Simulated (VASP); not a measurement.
# Calcium with PBEsol: from relaxation to properties

Wanted: the relaxed cell of Calcium and its properties. The steps: relaxing cell and atoms (PBEsol), second relaxation, single point with fields (PBEsol), bands along the symmetry lines (PBEsol), total and projected DOS (PBEsol) and independent-particle dielectric function (PBEsol). The start is a cell from a database of measured crystal structures.

Main program and level: VASP 6.6.1; PBEsol; plane waves and PAW (Ca_sv).

**1. The starting structure**

Before any relaxation, the start is as follows. It takes space group Fm-3m (No. 225, cubic). The conventional cell has a = 5.588 Å, b = 5.588 Å, c = 5.588 Å, α = 90.00°, β = 90.00°, γ = 90.00°. Nearest to Ca lie 12 Ca at 3.95 Å.

Structure file:

```cif
data_structure
_symmetry_space_group_name_H-M 'P 1'
_symmetry_Int_Tables_number 1
_cell_length_a 3.9516
_cell_length_b 3.9516
_cell_length_c 3.9516
_cell_angle_alpha 60.000
_cell_angle_beta 60.000
_cell_angle_gamma 60.000
_cell_volume 43.63
loop_
_atom_site_label
_atom_site_type_symbol
_atom_site_fract_x
_atom_site_fract_y
_atom_site_fract_z
_atom_site_occupancy
Ca1 Ca 0.00000 0.00000 0.00000 1
```

**2. Relaxing cell and atoms (PBEsol)**

Properties are meant for the cell that this level of theory prefers, so cell and atoms are relaxed first (ISIF = 3) until forces and stress are small; EDIFFG sets the threshold. PBEsol restores the gradient expansion of exchange and is tuned for the cells of solids.

Contents of INCAR:

```
SYSTEM = Ca
PREC = Accurate
ENCUT = 400
EDIFF = 1E-06
NELM = 100
ISMEAR = 1
SIGMA = 0.2
LREAL = .FALSE.
ALGO = Normal
GGA = PS
NBANDS = 11
LORBIT = 11
LWAVE = .FALSE.
LCHARG = .FALSE.
KPAR = 2
IBRION = 2
NSW = 60
ISIF = 3
EDIFFG = -0.01
```

Contents of POSCAR:

```
Ca
1.0
    0.0000000000      2.7942000000      2.7942000000
    2.7942000000      0.0000000000      2.7942000000
    2.7942000000      2.7942000000      0.0000000000
Ca
1
Direct
    0.0000000000      0.0000000000      0.0000000000
```

Contents of KPOINTS:

```
Automatic mesh
0
Gamma
6 6 6
0 0 0
```

PAW data sets: Ca_sv (PBE family, release 64).

Run with:

```sh
$ mpirun -np 2 vasp_std
```

The program printed:

```text
[banner, memory and clock lines left out]
running    2 mpi-ranks, on    1 nodes
 distrk:  each k-point on    1 cores,    2 groups
 distr:  one band on    1 cores,    1 groups

 POSCAR found type information on POSCAR Ca
 POSCAR found :  1 types and       1 ions
|                                                                             |
|               ----> ADVICE to this user running VASP <----                  |
|                                                                             |
|     You enforced a specific xc type in the INCAR file but a different       |
|     [... a line on the potential file left out ...]
|     I HOPE YOU KNOW WHAT YOU ARE DOING!                                     |
|                                                                             |

 LDA part: xc-table for (Slater+PW92), standard interpolation
 POSCAR, INCAR and KPOINTS ok, starting setup
 FFT: planning ... GRIDC
 FFT: planning ... GRID_SOFT
 FFT: planning ... GRID
 WAVECAR not read
 entering main loop
       N       E                     dE             d eps       ncg     rms          rms(c)
DAV:   1     0.552465501625E+02    0.55247E+02   -0.44612E+03   360   0.675E+02
DAV:   2    -0.795775972270E+00   -0.56042E+02   -0.55487E+02   394   0.189E+02
DAV:   3    -0.201866100884E+01   -0.12229E+01   -0.12104E+01   507   0.282E+01
DAV:   4    -0.210556465809E+01   -0.86904E-01   -0.85276E-01   459   0.545E+00
DAV:   5    -0.210712221525E+01   -0.15576E-02   -0.15575E-02   485   0.642E-01    0.237E+00
DAV:   6    -0.210226854518E+01    0.48537E-02   -0.77514E-03   420   0.102E+00    0.143E+00
DAV:   7    -0.209984350023E+01    0.24250E-02   -0.14381E-02   370   0.143E+00    0.935E-02
DAV:   8    -0.209968744513E+01    0.15606E-03   -0.10922E-03   428   0.284E-01    0.174E-02
DAV:   9    -0.209969386626E+01   -0.64211E-05   -0.79542E-05   494   0.680E-02    0.440E-03
DAV:  10    -0.209969437360E+01   -0.50734E-06   -0.47948E-06   482   0.209E-02
   1 F= -.20996944E+01 E0= -.20950682E+01  d E =-.209969E+01
 curvature:   0.00 expect dE= 0.000E+00 dE for cont linesearch  0.000E+00
 trial: gam= 0.00000 g(F)=  0.110E-61 g(S)=  0.154E-01 ort = 0.000E+00 (trialstep = 0.100E+01)
 search vector abs. value=  0.154E-01
 bond charge predicted
       N       E                     dE             d eps       ncg     rms          rms(c)
DAV:   1    -0.228584963639E+01   -0.18616E+00   -0.47998E+00   419   0.219E+01    0.261E+00
DAV:   2    -0.214219554466E+01    0.14365E+00   -0.42342E-01   416   0.659E+00    0.132E+00
DAV:   3    -0.210657151638E+01    0.35624E-01   -0.27201E-01   509   0.401E+00    0.506E-01
DAV:   4    -0.210671089900E+01   -0.13938E-03   -0.89851E-03   433   0.991E-01    0.229E-01
DAV:   5    -0.211042592459E+01   -0.37150E-02   -0.47603E-03   595   0.398E-01    0.639E-02
DAV:   6    -0.211029881302E+01    0.12711E-03   -0.20335E-04   499   0.129E-01    0.277E-02
DAV:   7    -0.211039114040E+01   -0.92327E-04   -0.18078E-04   532   0.592E-02    0.139E-02
DAV:   8    -0.211039132985E+01   -0.18945E-06   -0.77592E-06   443   0.241E-02
   2 F= -.21103913E+01 E0= -.21063469E+01  d E =-.106970E-01
 trial-energy change:   -0.010697  1 .order   -0.010636   -0.015440   -0.005833
 step:   1.5732(harm=  1.6073)  dis= 0.00000  next Energy=    -2.112075 (dE=-0.124E-01)
 bond charge predicted
       N       E                     dE             d eps       ncg     rms          rms(c)
DAV:   1    -0.217223764067E+01   -0.61847E-01   -0.16322E+00   432   0.129E+01    0.155E+00
DAV:   2    -0.212223359922E+01    0.50004E-01   -0.14168E-01   405   0.378E+00    0.759E-01
DAV:   3    -0.211060624240E+01    0.11627E-01   -0.91156E-02   512   0.229E+00    0.294E-01
DAV:   4    -0.211077499450E+01   -0.16875E-03   -0.26359E-03   419   0.537E-01    0.145E-01
DAV:   5    -0.211215772071E+01   -0.13827E-02   -0.20404E-03   617   0.268E-01    0.238E-02
DAV:   6    -0.211211584019E+01    0.41881E-04   -0.24442E-05   411   0.532E-02    0.158E-02
DAV:   7    -0.211213852892E+01   -0.22689E-04   -0.59346E-05   573   0.330E-02    0.864E-03
DAV:   8    -0.211213774216E+01    0.78676E-06   -0.11716E-06   337   0.125E-02
   3 F= -.21121377E+01 E0= -.21084941E+01  d E =-.124434E-01
 curvature:  -0.80 expect dE=-0.902E-06 dE for cont linesearch -0.902E-06
 trial: gam=-0.00847 g(F)=  0.374E-62 g(S)=  0.113E-05 ort = 0.132E-03 (trialstep = 0.111E+01)
 search vector abs. value=  0.182E-09
 reached required accuracy - stopping structural energy minimisation
```

Elapsed: 8.2 s, on 2 MPI ranks of Intel Xeon Platinum 8488C (Sapphire Rapids), shared host; peak memory 0.27 GiB; 15 s of CPU time.

The logs omit lines about the potential files and the build; timing stands in the text.

From OUTCAR (step 2):

```text
ion  position               nearest neighbor table
   1  0.000  0.000  0.000-

  LATTYP: Found a face centered cubic cell.
 ALAT       =     5.5884000000

 Subroutine GETGRP returns: Found 48 space group operations
 (whereof 48 operations were pure point group operations)

The static configuration has the point symmetry O_h .

 Found     16 irreducible k-points:

   k-points           NKPTS =     16   k-points in BZ     NKDIM =     16   number of bands    NBANDS=     11

   dimension x,y,z NGX =    28 NGY =   28 NGZ =   28
   dimension x,y,z NGXF=    56 NGYF=   56 NGZF=   56

   ENCUT  =  400.0 eV  29.40 Ry    5.42 a.u.   6.44  6.44  6.44*2*pi/ulx,y,z

   NELECT =      10.0000    total number of electrons

 k-points in reciprocal lattice and weights: Automatic mesh
   0.00000000  0.00000000  0.00000000       0.005
   0.16666667  0.00000000  0.00000000       0.037
   0.33333333  0.00000000  0.00000000       0.037
   0.50000000  0.00000000  0.00000000       0.019
   0.16666667  0.16666667  0.00000000       0.028
   0.33333333  0.16666667  0.00000000       0.111
   0.50000000  0.16666667  0.00000000       0.111
  -0.33333333  0.16666667  0.00000000       0.111
  -0.16666667  0.16666667  0.00000000       0.056
[...]
-0.33333333  0.33333333  0.16666667       0.111
  -0.33333333  0.50000000  0.16666667       0.056

 average (electrostatic) potential at core
       1 -48.4924

 E-fermi :   2.0975

 k-point     1 :       0.0000    0.0000    0.0000
  band No.  band energies     occupation
      1     -39.6773      2.00000
      2     -20.6641      2.00000
      3     -20.6641      2.00000
      4     -20.6641      2.00000
      5      -2.0490      2.00000
      6       4.4438     -0.00000
      7       4.4438     -0.00000
      8       4.4438     -0.00000
      9       5.5786     -0.00000
     10       5.5786     -0.00000
    ...

 k-point     2 :       0.1667    0.0000    0.0000
  band No.  band energies     occupation
      1     -39.6731      2.00000
      2     -20.7058      2.00000
      3     -20.6697      2.00000
      4     -20.6697      2.00000
      5      -1.5648      2.00000
      6       3.9603     -0.00000
      7       4.5844     -0.00000
      8       4.5844     -0.00000
      9       5.4823     -0.00000
     10       5.4823     -0.00000
    ...

 k-point     3 :       0.3333    0.0000    0.0000
  band No.  band energies     occupation
      1     -39.6646      2.00000
      2     -20.7881      2.00000
      3     -20.6810      2.00000
      4     -20.6810      2.00000
      5      -0.2662      2.00000
      6       2.9568     -0.00000
      7       4.4758     -0.00000
      8       4.4758     -0.00000
      9       5.8782     -0.00000
     10       5.8782     -0.00000
    ...

  Total       -0.0027899     -0.0027899     -0.0027899      0.0000000      0.0000000      0.0000000
  in kB       -0.1104590     -0.1104590     -0.1104590      0.0000000      0.0000000      0.0000000
  external PRESSURE =      -0.1104590 kB  Pullay stress =       0.0000000 kB

  energy-cutoff  :      400.00
  volume of cell :       40.47
      direct lattice vectors                 reciprocal lattice vectors
     0.000000000  2.724935691  2.724935691    -0.183490569  0.183490569  0.183490569
     2.724935691  0.000000000  2.724935691     0.183490569 -0.183490569  0.183490569
     2.724935691  2.724935691  0.000000000     0.183490569  0.183490569 -0.183490569

 POSITION                                       TOTAL-FORCE (eV/Angst)
 -----------------------------------------------------------------------------------
      0.00000      0.00000      0.00000        -0.000000      0.000000      0.000000
 -----------------------------------------------------------------------------------
    total drift:                               -0.000000     -0.000000     -0.000000

  FREE ENERGIE OF THE ION-ELECTRON SYSTEM (eV)
  ---------------------------------------------------
  free  energy   TOTEN  =        -2.1121377422 eV

  energy  without entropy=       -2.1012066874  energy(sigma->0) =       -2.10849406

 reached required accuracy - stopping structural energy minimisation

 total charge
# of ion       s       p       d       tot
------------------------------------------
    1        2.085   5.831   0.172   8.088

[... 3 further parts left out ...]
```

The k-mesh is coarse for a metal. The PAW data sets were made with PBE, which is usual practice but a small mismatch for other functionals. The run keeps the 48 symmetry operations of its start, so it cannot find a distortion of lower symmetry.

Step by step:

| step | energy less that of the first step (eV) | largest force (eV/Å) | pressure (GPa) | volume (Å³) |
| --- | --- | --- | --- | --- |
| 1 | 0.0000 | 0.0000 | -1.20 | 43.63 |
| 2 | -0.0107 | 0.0000 | -0.48 | 41.60 |
| 3 | -0.0124 | 0.0000 | -0.01 | 40.47 |

| conventional cell, symmetrised | before | after | change |
| --- | --- | --- | --- |
| a (Å) | 5.588 | 5.450 | -2.5 % |
| b (Å) | 5.588 | 5.450 | -2.5 % |
| c (Å) | 5.588 | 5.450 | -2.5 % |
| volume (Å³/atom) | 43.63 | 40.47 | -7.3 % |

Final coordinates:

```cif
data_structure
_symmetry_space_group_name_H-M 'P 1'
_symmetry_Int_Tables_number 1
_cell_length_a 3.8536
_cell_length_b 3.8536
_cell_length_c 3.8536
_cell_angle_alpha 60.000
_cell_angle_beta 60.000
_cell_angle_gamma 60.000
_cell_volume 40.47
loop_
_atom_site_label
_atom_site_type_symbol
_atom_site_fract_x
_atom_site_fract_y
_atom_site_fract_z
_atom_site_occupancy
Ca1 Ca 0.00000 0.00000 0.00000 1
```

This step gave:

```yaml
electrons: 10
bands: 11
irreducible_k_points: 16
symmetry_operations: 48
free_energy_toten: -2.112 eV
energy_at_zero_smearing: -2.108 eV
fermi_energy: 2.098 eV
pressure: -0.01105 GPa
metallic: yes
scf_cycles_over_all_ionic_steps: 26
```

It ends with forces that vanish by symmetry and a pressure of -0.01 GPa. The volume lies -7.3 % from that of the database's start, which holds the thermal and zero-point expansion of its experiment.

**3. Second relaxation**

The basis stayed that of the start cell while the cell moved. A rerun from the cell reached resets it; the error of the finite cutoff stays.

INCAR is that of step 2.

Contents of POSCAR:

```
Ca
1.0
    0.0000000000      2.7249356906      2.7249356906
    2.7249356906      0.0000000000      2.7249356906
    2.7249356906      2.7249356906      0.0000000000
Ca
1
Direct
    0.0000000000      0.0000000000      0.0000000000
```

KPOINTS is that of step 2.

Run with:

```sh
$ mpirun -np 2 vasp_std
```

The program printed:

```text
[banner, memory and clock lines left out]
running    2 mpi-ranks, on    1 nodes
 distrk:  each k-point on    1 cores,    2 groups
 distr:  one band on    1 cores,    1 groups

 POSCAR found type information on POSCAR Ca
 POSCAR found :  1 types and       1 ions
 [... a notice as in an earlier step ...]

 LDA part: xc-table for (Slater+PW92), standard interpolation
 POSCAR, INCAR and KPOINTS ok, starting setup
 FFT: planning ... GRIDC
 FFT: planning ... GRID_SOFT
 FFT: planning ... GRID
 WAVECAR not read
 entering main loop
       N       E                     dE             d eps       ncg     rms          rms(c)
DAV:   1     0.590695834386E+02    0.59070E+02   -0.45905E+03   352   0.698E+02
DAV:   2    -0.822834813289E+00   -0.59892E+02   -0.59394E+02   388   0.191E+02
DAV:   3    -0.204993935911E+01   -0.12271E+01   -0.12082E+01   484   0.275E+01
DAV:   4    -0.212247040091E+01   -0.72531E-01   -0.72140E-01   492   0.522E+00
DAV:   5    -0.212358523928E+01   -0.11148E-02   -0.11148E-02   449   0.614E-01    0.232E+00
DAV:   6    -0.211558219763E+01    0.80030E-02   -0.80373E-03   437   0.102E+00    0.139E+00
DAV:   7    -0.211159607912E+01    0.39861E-02   -0.14226E-02   370   0.141E+00    0.935E-02
DAV:   8    -0.211143325034E+01    0.16283E-03   -0.11266E-03   426   0.288E-01    0.189E-02
DAV:   9    -0.211143943451E+01   -0.61842E-05   -0.69061E-05   482   0.670E-02    0.476E-03
DAV:  10    -0.211143955151E+01   -0.11700E-06   -0.49034E-06   493   0.202E-02
   1 F= -.21114396E+01 E0= -.21077973E+01  d E =-.211144E+01
 curvature:   0.00 expect dE= 0.000E+00 dE for cont linesearch  0.000E+00
 trial: gam= 0.00000 g(F)=  0.188E-62 g(S)=  0.522E-05 ort = 0.000E+00 (trialstep = 0.100E+01)
 search vector abs. value=  0.522E-05
 reached required accuracy - stopping structural energy minimisation
```

It took 3.4 s on 2 MPI ranks; peak memory 0.27 GiB; 5.5 s of CPU time.

OUTCAR, selected parts (step 3):

```text
  LATTYP: Found a face centered cubic cell.
 ALAT       =     5.4498713812

The static configuration has the point symmetry O_h .

 Found     16 irreducible k-points:

   ENCUT  =  400.0 eV  29.40 Ry    5.42 a.u.   6.28  6.28  6.28*2*pi/ulx,y,z

   NELECT =      10.0000    total number of electrons

 E-fermi :   2.0976

 k-point     1 :       0.0000    0.0000    0.0000
  band No.  band energies     occupation
      1     -39.6771      2.00000
      2     -20.6640      2.00000
      3     -20.6640      2.00000
      4     -20.6640      2.00000
      5      -2.0486      2.00000
      6       4.4442     -0.00000
      7       4.4442     -0.00000
      8       4.4442     -0.00000
      9       5.5791     -0.00000
     10       5.5791     -0.00000
    ...

 k-point     2 :       0.1667    0.0000    0.0000
  band No.  band energies     occupation
      1     -39.6729      2.00000
      2     -20.7058      2.00000
      3     -20.6697      2.00000
      4     -20.6697      2.00000
      5      -1.5644      2.00000
      6       3.9606     -0.00000
      7       4.5847     -0.00000
      8       4.5847     -0.00000
      9       5.4827     -0.00000
     10       5.4827     -0.00000
    ...

  Total       -0.0060058     -0.0060058     -0.0060058     -0.0000000     -0.0000000      0.0000000
  in kB       -0.2377855     -0.2377855     -0.2377855     -0.0000000     -0.0000000      0.0000000
  external PRESSURE =      -0.2377855 kB  Pullay stress =       0.0000000 kB

 POSITION                                       TOTAL-FORCE (eV/Angst)
 -----------------------------------------------------------------------------------
      0.00000      0.00000      0.00000         0.000000      0.000000      0.000000
 -----------------------------------------------------------------------------------
    total drift:                               -0.000000     -0.000000     -0.000000

  FREE ENERGIE OF THE ION-ELECTRON SYSTEM (eV)
  ---------------------------------------------------
  free  energy   TOTEN  =        -2.1114395515 eV

  energy  without entropy=       -2.1005128202  energy(sigma->0) =       -2.10779731

[... 8 parts as in an earlier step ...]

[... 5 further parts left out ...]
```

Little changed from the start: no atom moved by 0.005 Å and no cell edge by 0.1 %.

Numbers from this step:

| Quantity | Value |
| --- | --- |
| free energy (TOTEN) | -2.111 eV |
| pressure | -0.02378 GPa |
| SCF cycles over all ionic steps | 10 |

It ends with forces that vanish by symmetry and a pressure of -0.02 GPa. The volume moved by under 0.01 %: the run met its threshold at the first step.

[end of part 1 of 3]

[Lines on the potential files, build, host, timing and source positions are cut from VASP's logs without a mark.]

[Logs are printed without paths, hosts, clocks, repeated set-up lines and the standing remarks that a program may print on its own settings, such as how far it seeks lower states.]

[Hosts, paths, dates, database ids (printed as entryN), source tags and the programs' standing remarks are cut or masked in the printed files.]

[A measured line is paired with the nearest computed mode of its activity, which favours agreement.]

[In band tables of VASP the shares of atoms and orbitals are scaled to a sum of 1 inside the atoms' spheres.]
